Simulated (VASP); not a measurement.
# SrMn2As2: how cutoff and mesh change the moments, part 2 of 2

How far do the magnetic moments of SrMn2As2 depend on cutoff and mesh? The starting structure is a computed structure from the Materials Project. The reference starts from antiferromagnetic moments, in one pattern that fits into this cell.

VASP 6.6.1.

Results so far: reference 3.42 μB on Mn; a 5×5×3 mesh 3.43 μB on Mn.

### 4. Run with a 12×12×6 mesh (continued)

Level of this step: PBEsol, spin-polarised from an antiferromagnetic start; plane waves and PAW (Sr_sv, As, Mn_pv) (VASP).

OUTCAR, selected parts (step 4):

```text
  Total        0.5676969      0.5676969     -2.2506235     -0.0000000      0.0000000      0.0000000
  in kB        8.5978147      8.5978147    -34.0858694     -0.0000000      0.0000000      0.0000000
  external PRESSURE =      -5.6300800 kB  Pullay stress =       0.0000000 kB

 POSITION                                       TOTAL-FORCE (eV/Angst)
 -----------------------------------------------------------------------------------
      0.00000      0.00000      0.00000        -0.000000      0.000000      0.000000
     -0.00000      2.35346      2.07343         0.000000      0.000000      0.003283
      2.03815      1.17673      5.27804         0.000000     -0.000000     -0.003283
     -0.00000      2.35346      4.50143         0.000000      0.000000     -0.345944
      2.03815      1.17673      2.85004        -0.000000     -0.000000      0.345944
 -----------------------------------------------------------------------------------
    total drift:                               -0.000000      0.000000      0.000000

  FREE ENERGIE OF THE ION-ELECTRON SYSTEM (eV)
  ---------------------------------------------------
  free  energy   TOTEN  =       -33.9483993602 eV

  energy  without entropy=      -33.9466630451  energy(sigma->0) =      -33.94782059

 magnetization (x)
# of ion       s       p       d       tot
------------------------------------------
    1        0.000   0.000   0.000   0.000
    2        0.000   0.027  -0.010   0.018
    3       -0.000  -0.027   0.010  -0.018
    4        0.040   0.054   3.324   3.417
    5       -0.040  -0.054  -3.324  -3.417
--------------------------------------------------
tot          0.000   0.000   0.000   0.000

[... 1 part as in an earlier step ...]

[... 2 further parts left out ...]
[key lines of the parts left out:]
E-fermi :   5.0714
```

A 12×12×6 mesh: the moments inside the Mn spheres have a mean size of 3.42 μB, and the cell carries 0.00 μB, with no gap.

### 5. Run with a cutoff of 550 eV

Against step 2 the input has ENCUT = 550.

Contents of INCAR:

```
SYSTEM = SrMn2As2
PREC = Accurate
ENCUT = 550
EDIFF = 1E-07
NELM = 200
ISMEAR = 1
SIGMA = 0.15
LREAL = .FALSE.
ALGO = Normal
GGA = PS
NBANDS = 31
ISPIN = 2
MAGMOM = 0 0 0 4.8 -4.8
LASPH = .TRUE.
LMAXMIX = 4
LORBIT = 11
LWAVE = .FALSE.
LCHARG = .FALSE.
KPAR = 8
```

Contents of POSCAR:

```
SrMn2As2
1.0
    4.0763099881      0.0000000000      0.0000000000
   -2.0381549941      3.5301880034      0.0000000000
    0.0000000000      0.0000000000      7.3514670000
Sr As Mn
1 2 2
Direct
    0.0000000000      0.0000000000      0.0000000000
    0.3333333333      0.6666666667      0.2820430000
    0.6666666667      0.3333333333      0.7179570000
    0.3333333333      0.6666666667      0.6123170000
    0.6666666667      0.3333333333      0.3876830000
```

Contents of KPOINTS:

```
Automatic mesh
0
Gamma
8 8 4
0 0 0
```

Potentials, in the order of the species: Sr_sv, As and Mn_pv (PBE family, release 64).

The run is started by

```bash
> mpirun -np 8 vasp_std
```

The program printed:

```text
[... set-up lines as in an earlier step ...]
 entering main loop
       N       E                     dE             d eps       ncg     rms          rms(c)
DAV:   1     0.456543669316E+03    0.45654E+03   -0.25211E+04  4500   0.160E+03
DAV:   2    -0.371936448663E+01   -0.46026E+03   -0.44308E+03  4418   0.427E+02
DAV:   3    -0.359982602397E+02   -0.32279E+02   -0.31334E+02  5540   0.115E+02
DAV:   4    -0.371779868232E+02   -0.11797E+01   -0.11730E+01  6739   0.185E+01
[...]
DAV:  16    -0.339532234664E+02   -0.96035E-06   -0.81210E-06  5454   0.238E-02    0.100E-02
DAV:  17    -0.339532234946E+02   -0.28198E-07   -0.55198E-06  6651   0.154E-02    0.306E-03
DAV:  18    -0.339532235087E+02   -0.14064E-07   -0.49954E-07  4473   0.506E-03
   1 F= -.33953224E+02 E0= -.33952749E+02  d E =-.142440E-02  mag=     0.0000
```

It took 29 s on 8 MPI ranks of AMD EPYC 9R45, shared host; peak memory 3.1 GiB.

From OUTCAR (step 5):

```text
  Total        0.8302177      0.8302177     -1.9914531     -0.0000000      0.0000000     -0.0000000
  in kB       12.5737121     12.5737121    -30.1607144     -0.0000000      0.0000000     -0.0000000
  external PRESSURE =      -1.6710967 kB  Pullay stress =       0.0000000 kB

 POSITION                                       TOTAL-FORCE (eV/Angst)
 -----------------------------------------------------------------------------------
      0.00000      0.00000      0.00000         0.000000      0.000000      0.000000
     -0.00000      2.35346      2.07343         0.000000      0.000000      0.001421
      2.03815      1.17673      5.27804         0.000000     -0.000000     -0.001421
     -0.00000      2.35346      4.50143         0.000000     -0.000000     -0.341282
      2.03815      1.17673      2.85004        -0.000000      0.000000      0.341282
 -----------------------------------------------------------------------------------
    total drift:                               -0.000000      0.000000      0.000000

  FREE ENERGIE OF THE ION-ELECTRON SYSTEM (eV)
  ---------------------------------------------------
  free  energy   TOTEN  =       -33.9532235087 eV

  energy  without entropy=      -33.9517991101  energy(sigma->0) =      -33.95274871

 magnetization (x)
# of ion       s       p       d       tot
------------------------------------------
    1        0.000   0.000   0.000   0.000
    2        0.000   0.028  -0.010   0.018
    3       -0.000  -0.028   0.010  -0.018
    4        0.040   0.053   3.325   3.419
    5       -0.040  -0.053  -3.325  -3.419
--------------------------------------------------
tot         -0.000   0.000   0.000   0.000

[... 1 part as in an earlier step ...]

[... 2 further parts left out ...]
[key lines of the parts left out:]
E-fermi :   5.0790
```

A cutoff of 550 eV: the moments inside the Mn spheres have a mean size of 3.42 μB, and the cell carries 0.00 μB, with no gap.

### 6. Comparison

| run | mean size of the moment on Mn (μB) | cell (μB) | gap on the mesh (eV) | core minutes |
| --- | --- | --- | --- | --- |
| reference | 3.42 | 0.0 | none | 2.8 |
| a 5×5×3 mesh | 3.43 | 0.0 | none | 1.41 |
| a 12×12×6 mesh | 3.42 | 0.0 | none | 5.6 |
| a cutoff of 550 eV | 3.42 | 0.0 | none | 3.87 |

Core minutes are wall time times ranks of the run shown, on a shared host.

### 7. Outcome

| Item | Value |
| --- | --- |
| mean size of the moment on Mn, reference | 3.42 μB |
| mean size of the moment on Mn, a 5×5×3 mesh | 3.43 μB |
| mean size of the moment on Mn, a 12×12×6 mesh | 3.42 μB |
| mean size of the moment on Mn, a cutoff of 550 eV | 3.42 μB |

What this shows: The Mn moment is 3.42 μB in the reference and moves most with a 5×5×3 mesh, by +0.011 μB. On finer settings it changes by -0.002 μB with a 12×12×6 mesh and +0.000 μB with a cutoff of 550 eV. The functional and the magnetic order aren't tested here. Further runs on this material are not shown.

[Lines on the potential files, build, host, timing and source positions are cut from VASP's logs without a mark.]

[Logs are printed without paths, hosts, clocks, repeated set-up lines and the standing remarks that a program may print on its own settings, such as how far it seeks lower states.]

[Hosts, paths, dates, database ids (printed as entryN), source tags and the programs' standing remarks are cut or masked in the printed files.]
